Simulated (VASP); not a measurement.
**A VASP 6.6.1 single-point calculation on HCl**

INCAR

```
METAGGA = MBJ
NELM = 120
SIGMA = 0.005
EDIFF = 1E-7
ENCUT = 520
LWAVE = .FALSE.
PREC = Accurate
ISIF = 2
NSW = 0
IBRION = -1
NBANDS = 11
LASPH = .TRUE.
LREAL = .FALSE.
ISMEAR = 1
LCHARG = .FALSE.
```

KPOINTS

```
KPOINTS created by Atomic Simulation Environment
0
Gamma
10 10 10
0 0 0
```

POSCAR

```
H  Cl
 1.0000000000000000
    -1.9180211651076016    1.9191982273273851    2.5718405445334764
     1.9180211651076016   -1.9191982273273851    2.5718405445334764
     1.9180211651076016    1.9191982273273851   -2.5718405445334764
 H   Cl
   1   1
Cartesian
  0.0000000000000000  0.0000000000000001  3.6462599278314265
  0.0000000000000001  0.0000000000000000  4.9334001287322513
```

The recommended PBE PAW datasets give the neutral cell 8 valence electrons.

Command

```
mpirun -np 1 vasp_std
```

**Question.** Predict the outcome of this run.

**Answer.** VASP stopped with an error.

OSZICAR

```
N       E                     dE             d eps       ncg     rms          rms(c)
DAV:   1     0.642126503045E+02    0.64213E+02   -0.33563E+03  3770   0.584E+02
DAV:   2     0.342753432168E+02   -0.29937E+02   -0.28845E+02  4628   0.114E+02
DAV:   3     0.327744341388E+02   -0.15009E+01   -0.14988E+01  4612   0.252E+01
DAV:   4     0.327668933942E+02   -0.75407E-02   -0.75399E-02  4510   0.216E+00
DAV:   5     0.327668319566E+02   -0.61438E-04   -0.61437E-04  4742   0.198E-01    0.764E+00
DAV:   6     0.332269018163E+02    0.46007E+00   -0.11697E+01  3864   0.221E+01    0.193E+01
DAV:   7     0.330929112065E+02   -0.13399E+00   -0.28682E+00  4386   0.719E+00    0.159E+01
DAV:   8     0.328827732587E+02   -0.21014E+00   -0.12632E+00  4455   0.679E+00    0.172E+01
DAV:   9     0.352063364964E+02    0.23236E+01   -0.81057E+00  3992   0.182E+01    0.125E+01
DAV:  10     0.371091902045E+02    0.19029E+01   -0.13800E+01  4637   0.231E+01    0.301E+01
```

Standard output (part)

```
POSCAR found type information on POSCAR H Cl
 POSCAR found :  2 types and       2 ions
 LDA part: xc-table for (None), standard interpolation
 POSCAR, INCAR and KPOINTS ok, starting setup
 WAVECAR not read
 entering main loop
|     EEEEEEE  RRRRRR   RRRRRR   OOOOOOO  RRRRRR      ###     ###     ###     |
|     E        R     R  R     R  O     O  R     R     ###     ###     ###     |
|     E        R     R  R     R  O     O  R     R     ###     ###     ###     |
|     EEEEE    RRRRRR   RRRRRR   O     O  RRRRRR       #       #       #      |
|     E        R    R   R    R   O     O  R    R      ###     ###     ###     |
|     EEEEEEE  R     R  R     R  OOOOOOO  R     R     ###     ###     ###     |
|     EDDAV: Call to ZHEGV failed. Returncode = 7 1 8                         |
|       ---->  I REFUSE TO CONTINUE WITH THIS SICK JOB ... BYE!!! <----       |
```

Run time: the VASP run behind this (2 atoms in its input) lasted 47 s of wall time on one MPI rank of Intel Xeon Platinum 8488C. The host was shared with other jobs.
